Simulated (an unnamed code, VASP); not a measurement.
**Cross-check of Te2Pd between VASP and the unnamed code**

Wanted: the spread between two codes on one cell, functional and k mesh. The cell is taken from a series of runs on this material, whose earlier steps may have relaxed, scaled, displaced or heated it; both programs get it as it stands.

Method: plane waves, with VASP 6.6.1 beside it; PBE, in the unnamed code.

### 1. Starting point

Symmetry: P-3m1, No. 164, trigonal system. Conventional cell: a = 4.102 Å, b = 4.102 Å, c = 5.211 Å, α = 90.00°, β = 90.00°, γ = 120.00°. Nearest to Te lie 3 Pd at 2.74 Å. Nearest to Pd lie 6 Te at 2.74 Å. Farther neighbours and most contacts between anions are not listed.

### 2. The unnamed code: single point, PBE

Unnamed-code runs on PAW files that the input asks for by source.

With cell and atoms fixed, the geometry can't cause a difference; cores, projectors, grids and the points listed under the comparison can.

Contents of input.yaml:

```yaml
crystal:
  lattice:
    - [2.0510775263, 3.5525704858, 5.2112690123]
    - [2.0510775263, -3.5525704858, 5.2112690123]
    - [4.1021550526, 0.0, -5.2112690123]
  atoms:
    - { symbol: Te, position: [0.4220933333, 0.7554266666, 0.91124] }
    - { symbol: Te, position: [0.7554266667, 0.08876, 0.5779066666] }
    - { symbol: Te, position: [0.08876, 0.4220933333, 0.2445733333] }
    - { symbol: Te, position: [0.5779066667, 0.2445733334, 0.08876] }
    - { symbol: Te, position: [0.91124, 0.5779066667, 0.7554266667] }
    - { symbol: Te, position: [0.2445733333, 0.91124, 0.4220933334] }
    - { symbol: Pd, position: [0.0, 0.0, 0.0] }
    - { symbol: Pd, position: [0.3333333333, 0.3333333333, 0.6666666667] }
    - { symbol: Pd, position: [0.6666666667, 0.6666666667, 0.3333333333] }
kpoints:
  mp_grid: { grid: [6, 6, 6] }
scf:
  occupations: { method: fermi_dirac, width: 0.08 }
  n_extra_bands: 8
hamiltonian:
  xc: pbe
  pseudopotentials: { kind: paw, source: dft }
output:
  forces: true
  core_levels:
    shells: { Te: ["3d"], Pd: ["3d"] }
    counted_from: fermi_level
    add_spin: false
```

Run with:

```console
$ dft run input.yaml --threads 4 --pin off --max-ram 14336MiB --backend cpu --events-out ev --progress --plain --runs-dir out
```

Numbers of over 12 decimals in the logs are rounded to 6 here.

The program printed:

```text
scf.n_extra_bands = 8 over 75 filled bands (N_el = 150.0): the run solves 83 bands
Engine: dft, aarch64-unknown-linux-gnu
Pseudopotentials: kind: paw
Pseudopotential: Te, paw, valence charge 16, recommended cutoff 640 eV (normal), Te.paw
Pseudopotential: Pd, paw, valence charge 18, recommended cutoff 600 eV (normal), Pd.paw
Functional definition: PBE
  parameter kappa = 0.804
  parameter beta = 0.066725
  exchange = pbe_x(kappa = kappa, mu = beta*pi^2/3)
  correlation = pbe_c(beta = beta)
Crystal: 9 atoms, lattice volume = 227.835 Å³
Basis set: ecut = 640 eV, 8391 PW (Γ), exchange–correlation on 120×120×120 points (8 copies of the dense FFT grid, shifted against one another)
Bands: 83, of which v1, the nominal top of the filled ones, is band 75 counted from 1 (74 counted from 0)
Symmetry: 18 space group operations
Space group: P-3m1 (ITA 164), of the structure as read, at distance tolerance 6.1e-5 Å
k-points: 40 of 216
Non-local potential: Te, projectors of the file, l = 0: 2, l = 1: 2, l = 2: 3, l = 3: 2
Non-local potential: Pd, projectors of the file, l = 0: 3, l = 1: 3, l = 2: 2, l = 3: 2
PAW form: soft (Blöchl's): semilocal exchange-correlation on the pseudo side does not see the compensation charge
PAW one-centre angular grid: Te, 590 points (default); XC on 64 Gauss nodes
PAW one-centre angular grid: Pd, 590 points (default); XC on 119 of its mesh's 427 points in the sphere
Initial density: superposition of atomic densities (chi_scale 0.1, normalization cell, long waves kept (reshape's long-wave potential 0.00 eV rms))
Initial wavefunctions: pseudopotential atomic-orbital guess
Functional: x = pbe(κ = 0.804, μ = 0.219515), c = pbe(β = 0.066725)
SCF iter   1: F=—  HF=-62832.169769 eV  |F-HF|=—  |Δ(HF+E_count)|=         —  Δρ=1.66e-1  dr2=9.84e1  ethr=3.10e-3  ⟨swp⟩=6.4  Hψ=12445  notcnv=0
preconditioner: auto → Resta (q_TF=auto, 2.545 Å⁻¹)  ε∞=10.2  [insulator: Δε(μ)=0.222 eV  Ē_g=6.601 eV  σ=0.080 eV  W_gap=0.60  n_scr=58 (ndim 8)  ℏωp=20.0 eV  f_vac=0.008  D(μ)=0.83/eV (n_scr^D=0)  ε∞_Penn≈10.2]
SCF iter   2: F=—  HF=-62821.214902 eV  |F-HF|=—  |Δ(HF+E_count)|=    1.10e1  Δρ=5.03e-2  dr2=1.00e1  ethr=3.10e-3  ⟨swp⟩=3.3  Hψ=7484  notcnv=0
preconditioner: auto → Kerker (q_TF=auto, 2.545 Å⁻¹)  [metal: Δε(μ)=0.004 eV  Ē_g=6.487 eV  σ=0.080 eV  W_gap=0.01  n_scr=58 (ndim 8)  ℏωp=20.0 eV  f_vac=0.012 (ignored in choosing the arm: the first look at the density read no void)  D(μ)=4.53/eV (n_scr^D=20)]
SCF iter   3: F=—  HF=-62820.033656 eV  |F-HF|=—  |Δ(HF+E_count)|=    1.18e0  Δρ=1.44e-2  dr2=3.79e-1  ethr=3.10e-3  ⟨swp⟩=2.4  Hψ=5010  notcnv=0
SCF iter   4: F=—  HF=-62819.993958 eV  |F-HF|=—  |Δ(HF+E_count)|=   3.97e-2  Δρ=2.14e-3  dr2=6.74e-3  ethr=2.52e-4  ⟨swp⟩=2.4  Hψ=4734  notcnv=0
SCF iter   5: F=—  HF=-62819.995774 eV  |F-HF|=—  |Δ(HF+E_count)|=   1.82e-3  Δρ=5.95e-4  dr2=1.44e-3  ethr=4.49e-6  ⟨swp⟩=2.0  Hψ=5766  notcnv=0
SCF iter   6: F=—  HF=-62819.996097 eV  |F-HF|=—  |Δ(HF+E_count)|=   3.22e-4  Δρ=2.24e-4  dr2=1.96e-4  ethr=9.57e-7  ⟨swp⟩=2.0  Hψ=4658  notcnv=0
SCF iter   7: F=—  HF=-62819.996175 eV  |F-HF|=—  |Δ(HF+E_count)|=   7.77e-5  Δρ=8.73e-5  dr2=1.66e-5  ethr=1.31e-7  ⟨swp⟩=2.0  Hψ=5487  notcnv=0
SCF iter   8: F=—  HF=-62819.996721 eV  |F-HF|=—  |Δ(HF+E_count)|=   5.47e-4  Δρ=2.19e-5  dr2=1.41e-6  ethr=1.11e-8  ⟨swp⟩=2.5  Hψ=6425  notcnv=0
SCF iter   9: F=—  HF=-62819.996722 eV  |F-HF|=—  |Δ(HF+E_count)|=   5.43e-7  Δρ=8.97e-6  dr2=3.30e-7  ethr=9.42e-10  ⟨swp⟩=2.0  Hψ=5939  notcnv=0
SCF iter  10: F=-62819.996722 eV  HF=-62819.996722 eV  |F-HF|=7.90e-9  |Δ(HF+E_count)|=   7.62e-8  Δρ=3.01e-6  dr2=2.97e-8  ethr=6.67e-11  ⟨swp⟩=7.2  Hψ=16177  notcnv=0
SCF 1 converged in 10 iterations: F = -62819.996722 eV  dr2 = 2.97e-8
  greatest PAW one-centre occupation: 0.995 electrons in one spin orbital (limit 2), on the Pd atom at site 8 (counted from 0), in its partial waves of l = 0
── core hole 1/2: 3d of Te 0 ──
── 3d of Te 0: 572.333 eV over the cell without the hole, in 10 iterations ──
── core hole 2/2: 3d of Pd 6 ──
── 3d of Pd 6: 336.044 eV over the cell without the hole, in 10 iterations ──
SCF converged after 10 iterations
Free energy (F): -62819.996722 eV
Harris-Foulkes:  -62819.996722 eV  (|F-HF|=7.90e-9)
Internal energy: -62819.902441 eV  (E = F + TS)
E sigma→0 (E₀):  -62819.949581 eV
Entropy (-TS):   -0.094281 eV (-10.476 meV/atom)
Fermi energy:    12.588461 eV
--- Per-component energies (eV) ---
  E_band       = -2075.022846
  E_kinetic    = 5707.206652
  E_local      = -19360.697207  (includes V_loc(G=0)·N_el)
  E_nonlocal   = 471.071965
  E_hartree    = 7144.118315
  E_xc         = -3158.974515
  E_vxc        = -2027.146459  (∫ρ·V_xc dr)
  E_paw        = -36666.139480  (= ΣΔE_a)
  E_vpaw       = -1153.685626  (= ΣTr[D̂ρ^β])
  E_aug_tail   = 0.001244  (compensation charges beyond the density's cutoff)
  E_ewald      = -16956.489414
  E_smearing   = -0.094281  (= −TS)
  E_closure    = 0.000000  (closes the sum)
  Σ components = -62819.996722   (vs F -62819.996722, Δ=0.00e0)
--- Forces (eV/Å), atoms counted from 1 ---
  atom   1  Te     0.00000000    -0.00000000    -0.12988351
  atom   2  Te    -0.00000000     0.00000000    -0.12988351
  atom   3  Te     0.00000000     0.00000000    -0.12988351
  atom   4  Te     0.00000000    -0.00000000     0.12988351
  atom   5  Te     0.00000000     0.00000000     0.12988351
  atom   6  Te    -0.00000000     0.00000000     0.12988351
  atom   7  Pd     0.00000000     0.00000000     0.00000000
  atom   8  Pd     0.00000000    -0.00000000     0.00000000
  atom   9  Pd    -0.00000000    -0.00000000    -0.00000000
  max |Σ_I F_I| component: 1.11e-16 eV/Å
--- Band table (eV; the first three rows and the last of 40) ---
  k-point 0: bands = [... 71 lower, 10.3874, 12.5491, 12.5491, 13.2171, 13.2171, 14.2694, 14.2694, 14.2694, ... 4 higher]
  k-point 1: bands = [... 71 lower, 10.7115, 11.7275, 12.0626, 13.0304, 13.2963, 13.5818, 14.0886, 14.2959, ... 4 higher]
  k-point 2: bands = [... 71 lower, 11.1751, 11.3325, 11.3363, 12.6425, 12.7906, 13.5928, 13.7264, 14.2818, ... 4 higher]
  k-point 39: bands = [... 71 lower, 10.7368, 11.6613, 11.7137, 11.7137, 12.9911, 12.9911, 12.9911, 12.9911, ... 4 higher]
--- Core levels from the Fermi level (as output.core_levels.counted_from types it; a hole's nearest image at 6.6 Å) ---
  the holes have no spin, as output.core_levels.add_spin types it
  atom         alike  shell      binding/eV   shift/eV difference/eV images/eV   SCF
  Te 0             6     3d         572.333     +0.000       572.333         –    10
  Pd 6             3     3d         336.044     +0.000       336.044         –    10
  the dataset of Te with a 3d hole: scattering error 0.002 eV; free atom: Dirac core, large and small components
  the two lines of Te's 3d: 3d3/2 +6.212 eV and 3d5/2 -4.141 eV off its levels, 2 : 3 in strength
  the dataset of Pd with a 3d hole: scattering error 0.005 eV; free atom: Dirac core, large and small components
  the two lines of Pd's 3d: 3d3/2 +3.207 eV and 3d5/2 -2.138 eV off its levels, 2 : 3 in strength
```

Wall time 1.8 min (4 threads of Arm Neoverse V2, shared host); peak memory 1.7 GiB.

### 3. VASP: single point, PBE

The same cell, functional, mesh and smearing now go to VASP, with its own data sets.

Lines of VASP's logs that name or quote its potential files are left out.

Contents of INCAR:

```
SYSTEM = Te2Pd
PREC = Accurate
ENCUT = 400
EDIFF = 1E-06
NELM = 120
ISMEAR = -1
SIGMA = 0.08
LREAL = .FALSE.
ALGO = Normal
GGA = PE
NBANDS = 42
LASPH = .TRUE.
LORBIT = 11
LWAVE = .FALSE.
LCHARG = .FALSE.
ISIF = 2
GGA_COMPAT = .FALSE.
KPAR = 2
```

Contents of POSCAR:

```
Te2Pd
1.0
    2.0510775263      3.5525704858      5.2112690123
    2.0510775263     -3.5525704858      5.2112690123
    4.1021550526      0.0000000000     -5.2112690123
Te Pd
6 3
Direct
    0.4220933333      0.7554266666      0.9112400000
    0.7554266667      0.0887600000      0.5779066666
    0.0887600000      0.4220933333      0.2445733333
    0.5779066667      0.2445733334      0.0887600000
    0.9112400000      0.5779066667      0.7554266667
    0.2445733333      0.9112400000      0.4220933334
    0.0000000000      0.0000000000      0.0000000000
    0.3333333333      0.3333333333      0.6666666667
    0.6666666667      0.6666666667      0.3333333333
```

Contents of KPOINTS:

```
Automatic mesh
0
Gamma
6 6 6
0 0 0
```

PAW data sets: Te and Pd (PBE family, release 64).

Run with:

```console
$ mpirun -np 2 vasp_std
```

The program printed:

```text
[banner, memory and clock lines left out]
running    2 mpi-ranks, on    1 nodes
 distrk:  each k-point on    1 cores,    2 groups
 distr:  one band on    1 cores,    1 groups

 POSCAR found type information on POSCAR TePd
 POSCAR found :  2 types and       9 ions
 LDA part: xc-table for (Slater+PW92), standard interpolation
 POSCAR, INCAR and KPOINTS ok, starting setup
 FFT: planning ... GRIDC
 FFT: planning ... GRID_SOFT
 FFT: planning ... GRID
 WAVECAR not read
 entering main loop
       N       E                     dE             d eps       ncg     rms          rms(c)
DAV:   1     0.311829274580E+03    0.31183E+03   -0.23486E+04  3368   0.109E+03
DAV:   2    -0.180984325563E+02   -0.32993E+03   -0.31619E+03  3960   0.224E+02
DAV:   3    -0.377099246607E+02   -0.19611E+02   -0.19030E+02  3904   0.528E+01
DAV:   4    -0.381202536425E+02   -0.41033E+00   -0.40939E+00  3956   0.847E+00
DAV:   5    -0.381279534971E+02   -0.76999E-02   -0.76978E-02  3938   0.122E+00    0.181E+01
DAV:   6    -0.377958091101E+02    0.33214E+00   -0.27988E+00  3600   0.126E+01    0.116E+01
DAV:   7    -0.376506558525E+02    0.14515E+00   -0.13564E+00  3484   0.101E+01    0.536E+00
DAV:   8    -0.375431114707E+02    0.10754E+00   -0.35716E-01  3614   0.442E+00    0.141E+00
DAV:   9    -0.375422086964E+02    0.90277E-03   -0.27487E-02  3700   0.863E-01    0.911E-01
DAV:  10    -0.375419699802E+02    0.23872E-03   -0.63131E-03  3692   0.435E-01    0.168E-01
DAV:  11    -0.375416935847E+02    0.27640E-03   -0.11087E-03  3732   0.221E-01    0.758E-02
DAV:  12    -0.375417281911E+02   -0.34606E-04   -0.16824E-04  3772   0.616E-02    0.755E-02
DAV:  13    -0.375417230063E+02    0.51848E-05   -0.31528E-05  3760   0.389E-02    0.308E-02
DAV:  14    -0.375417220778E+02    0.92855E-06   -0.29094E-06  2606   0.128E-02
   1 F= -.37541722E+02 E0= -.37494557E+02  d E =-.943296E-01
```

Parts of OUTCAR (step 3):

```text
ion  position               nearest neighbor table
   1  0.422  0.755  0.911-   9 2.74   8 2.74   7 2.74   6 3.40   5 3.40   4 3.40   4 3.65   5 3.65
                             6 3.65
   2  0.755  0.089  0.578-   9 2.74   7 2.74   8 2.74   6 3.40   4 3.40   5 3.40   5 3.65   4 3.65
                             6 3.65
   3  0.089  0.422  0.245-   7 2.74   9 2.74   8 2.74   5 3.40   6 3.40   4 3.40   4 3.65   6 3.65
                             5 3.65
   4  0.578  0.245  0.089-   8 2.74   9 2.74   7 2.74   2 3.40   3 3.40   1 3.40   1 3.65   3 3.65
                             2 3.65
   5  0.911  0.578  0.755-   7 2.74   8 2.74   9 2.74   3 3.40   2 3.40   1 3.40   1 3.65   2 3.65
                             3 3.65
   6  0.245  0.911  0.422-   8 2.74   7 2.74   9 2.74   2 3.40   1 3.40   3 3.40   3 3.65   1 3.65
                             2 3.65
   7  0.000  0.000  0.000-   5 2.74   3 2.74   4 2.74   1 2.74   2 2.74   6 2.74
   8  0.333  0.333  0.667-   4 2.74   6 2.74   1 2.74   5 2.74   3 2.74   2 2.74
   9  0.667  0.667  0.333-   1 2.74   2 2.74   4 2.74   3 2.74   5 2.74   6 2.74

  LATTYP: Found a trigonal (rhomboedric) cell.
 ALAT       =     6.6321188767
 COS(alpha) =     0.4261335988

 Subroutine GETGRP returns: Found  6 space group operations
 (whereof  6 operations were pure point group operations)

The static configuration has the point symmetry S_6 .

 Found     40 irreducible k-points:

   k-points           NKPTS =     40   k-points in BZ     NKDIM =     40   number of bands    NBANDS=     42

   dimension x,y,z NGX =    48 NGY =   48 NGZ =   48
   dimension x,y,z NGXF=    96 NGYF=   96 NGZF=   96

   ENCUT  =  400.0 eV  29.40 Ry    5.42 a.u.  10.82 10.82 10.82*2*pi/ulx,y,z

   NELECT =      66.0000    total number of electrons

 k-points in reciprocal lattice and weights: Automatic mesh
   0.00000000  0.00000000  0.00000000       0.005
   0.16666667 -0.00000000 -0.00000000       0.028
   0.33333333 -0.00000000 -0.00000000       0.028
   0.50000000 -0.00000000 -0.00000000       0.014
   0.16666667  0.16666667 -0.00000000       0.028
   0.33333333  0.16666667 -0.00000000       0.028
  -0.33333333  0.00000000  0.16666667       0.028
   0.50000000  0.16666667  0.00000000       0.028
   0.50000000 -0.00000000  0.16666667       0.028
[...]
-0.33333333 -0.33333333  0.33333333       0.009
   0.50000000  0.50000000  0.50000000       0.005

 average (electrostatic) potential at core
       1 -87.2977       2 -87.2977       3 -87.2977       4 -87.2977       5 -87.2977
       6 -87.2977       7 -73.5003       8 -73.5003       9 -73.5003

 E-fermi :   7.6538

 k-point     1 :       0.0000    0.0000    0.0000
  band No.  band energies     occupation
    ...
     28       5.3726      2.00000
     29       5.3726      2.00000
     30       5.4565      2.00000
     31       7.6168      1.22713
     32       7.6168      1.22713
     33       8.2834      0.00076
     34       8.2834      0.00076
     35       9.3329      0.00000
     36       9.3329      0.00000
     37       9.3329      0.00000
    ...

 k-point     2 :       0.1667   -0.0000   -0.0000
  band No.  band energies     occupation
    ...
     28       5.6704      2.00000
     29       5.6937      2.00000
     30       5.7769      2.00000
     31       6.7950      1.99996
     32       7.1301      1.99714
     33       8.0993      0.00761
     34       8.3601      0.00029
     35       8.6482      0.00001
     36       9.1527      0.00000
     37       9.3595      0.00000
    ...

 k-point     3 :       0.3333   -0.0000   -0.0000
  band No.  band energies     occupation
    ...
     29       6.0945      2.00000
     30       6.2426      2.00000
     31       6.4022      2.00000
     32       6.4027      2.00000
     33       7.7113      0.65538
     34       7.8549      0.14991
     35       8.6594      0.00001
     36       8.7920      0.00000
     37       9.3459      0.00000
     38       9.4374      0.00000
    ...

  Total       -1.0141144     -1.0141144     -0.8949754     -0.0000000     -0.0000000      0.0000000
  in kB       -7.1314525     -7.1314525     -6.2936441     -0.0000002     -0.0000000      0.0000000
  external PRESSURE =      -6.8521830 kB  Pullay stress =       0.0000000 kB

  energy-cutoff  :      400.00
  volume of cell :      227.83
      direct lattice vectors                 reciprocal lattice vectors
     2.051077526  3.552570486  5.211269012     0.081258102  0.140743161  0.063963947
     2.051077526 -3.552570486  5.211269012     0.081258102 -0.140743161  0.063963947
     4.102155053  0.000000000 -5.211269012     0.162516204  0.000000000 -0.063963947

 POSITION                                       TOTAL-FORCE (eV/Angst)
 -----------------------------------------------------------------------------------
      6.15323     -1.18419      1.38766        -0.000000     -0.000000     -0.131823
      4.10216      2.36838      1.38766        -0.000000     -0.000000     -0.131823
      2.05108     -1.18419      1.38766         0.000000     -0.000000     -0.131823
      2.05108      1.18419      3.82361        -0.000000     -0.000000      0.131823
      6.15323      1.18419      3.82361         0.000000     -0.000000      0.131823
      4.10216     -2.36838      3.82361         0.000000     -0.000000      0.131823
      0.00000      0.00000      0.00000         0.000000     -0.000000     -0.000000
      4.10216      0.00000     -0.00000         0.000000      0.000000     -0.000000
      4.10216      0.00000      5.21127         0.000000     -0.000000     -0.000000
 -----------------------------------------------------------------------------------
    total drift:                               -0.000000     -0.000000      0.000000

  FREE ENERGIE OF THE ION-ELECTRON SYSTEM (eV)
  ---------------------------------------------------
  free  energy   TOTEN  =       -37.5417220778 eV

  energy  without entropy=      -37.4473925267  energy(sigma->0) =      -37.49455730

 total charge
# of ion       s       p       d       tot
------------------------------------------
    1        1.407   1.829   0.053   3.289
    2        1.407   1.829   0.053   3.289
    3        1.407   1.829   0.053   3.289
    4        1.407   1.829   0.053   3.289
    5        1.407   1.829   0.053   3.289
    6        1.407   1.829   0.053   3.289
    7        0.458   0.509   8.498   9.465
    8        0.458   0.509   8.498   9.465
    9        0.458   0.509   8.498   9.465
--------------------------------------------------
tot          9.815  12.504  25.814  48.133

[... 3 further parts left out ...]
```

The run ends at a pressure of -0.69 GPa, with forces up to 0.13 eV/Å.

### 4. Differences

Known differences besides the potentials themselves: the data sets hold 150 valence electrons in the unnamed code (on PAW files that the input asks for by source) and 66 in VASP; the cutoff is 640 eV in the unnamed code and 400 eV in VASP. Total energies have different zeros and are not compared.

Forces (eV/Å; atoms numbered as in POSCAR):

| atom | unnamed code x, y, z | VASP x, y, z |
| --- | --- | --- |
| Te1 | 0.000, 0.000, -0.130 | 0.000, 0.000, -0.132 |
| Te2 | 0.000, 0.000, -0.130 | 0.000, 0.000, -0.132 |
| Te3 | 0.000, 0.000, -0.130 | 0.000, 0.000, -0.132 |
| Te4 | 0.000, 0.000, 0.130 | 0.000, 0.000, 0.132 |
| Te5 | 0.000, 0.000, 0.130 | 0.000, 0.000, 0.132 |
| Te6 | 0.000, 0.000, 0.130 | 0.000, 0.000, 0.132 |
| Pd7 | 0.000, 0.000, 0.000 | 0.000, 0.000, 0.000 |
| Pd8 | 0.000, 0.000, 0.000 | 0.000, 0.000, 0.000 |
| Pd9 | 0.000, 0.000, 0.000 | 0.000, 0.000, 0.000 |

The forces differ by 0.9 meV/Å r.m.s., which is 1.5 % of the r.m.s. force of 0.062 eV/Å (both taken over all components).

### 5. Results

| Quantity | Value |
| --- | --- |
| r.m.s. force difference (single point, PBE) | 0.91 meV/Å |

In words: The r.m.s. force difference is 0.91 meV/Å (single point, PBE), within the 12 meV/Å picked in this series as the mark of a large difference. The data sets hold unlike numbers of valence electrons (150 in the unnamed code and 66 in VASP), so part of the differences may come from the potentials. Such differences can come from data sets, numerical settings and the points named under the comparisons, not from the functional's error against experiment.

[Lines on the potential files, build, host, timing and source positions are cut from VASP's logs without a mark.]

[Logs are printed without paths, hosts, clocks, repeated set-up lines and the standing remarks that a program may print on its own settings, such as how far it seeks lower states.]

[Hosts, paths, dates, database ids (printed as entryN), source tags and the programs' standing remarks are cut or masked in the printed files.]

[VASP runs that did not converge can be left out without a line of their own.]
